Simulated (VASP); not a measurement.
Here is a VASP 6.6.1 calculation.

File INCAR:

```
PREC     = Accurate       # precision mode
ENCUT    = 520            # plane-wave cutoff, eV
EDIFF    = 1E-6           # SCF threshold, eV
ISMEAR   = -1             # smearing method
SIGMA    = 0.1            # smearing width, eV
LREAL    = F              # projectors in reciprocal space
LASPH    = T              # aspherical terms in the spheres
NELM     = 80             # most SCF steps
ALGO     = Normal         # electronic algorithm
ISIF     = 2              # what is computed and relaxed
LWAVE    = F              # write WAVECAR
LCHARG   = T              # write CHGCAR
GGA      = PS             # functional
LELF     = T              # ELF
LVHAR    = T            
NBANDS   = 18             # bands
```

KPOINTS

```
Automatic mesh
0
Gamma
  16 16 16
```

The input POSCAR:

```
CuPd
1.0
    2.9149750714      0.0000000000      0.0000000000
    0.0000000000      2.9149750714      0.0000000000
    0.0000000000      0.0000000000      2.9149750714
Cu Pd
1 1
Direct
    0.0000000000      0.0000000000      0.0000000000
    0.5000000000      0.5000000000      0.5000000000
```

Potentials or basis: VASP PAW PBE potentials, release 64 (Cu, Pd).

Launch:

```sh
$ cat potpaw_PBE.64/Cu/POTCAR potpaw_PBE.64/Pd/POTCAR > POTCAR
$ mpirun -np 1 vasp_std > vasp.out
```

(1) Estimate the pressure.

Answers

(1) 10.2 GPa.

Caveat: the PAW data sets were made with another functional, which shifts forces and pressure a little.

The PBEsol single point behind this (2 atoms in its input) took 49 s of wall time on one MPI rank of Intel Xeon Platinum 8259CL (Skylake/Cascade Lake). The host was shared, so the time is rough.
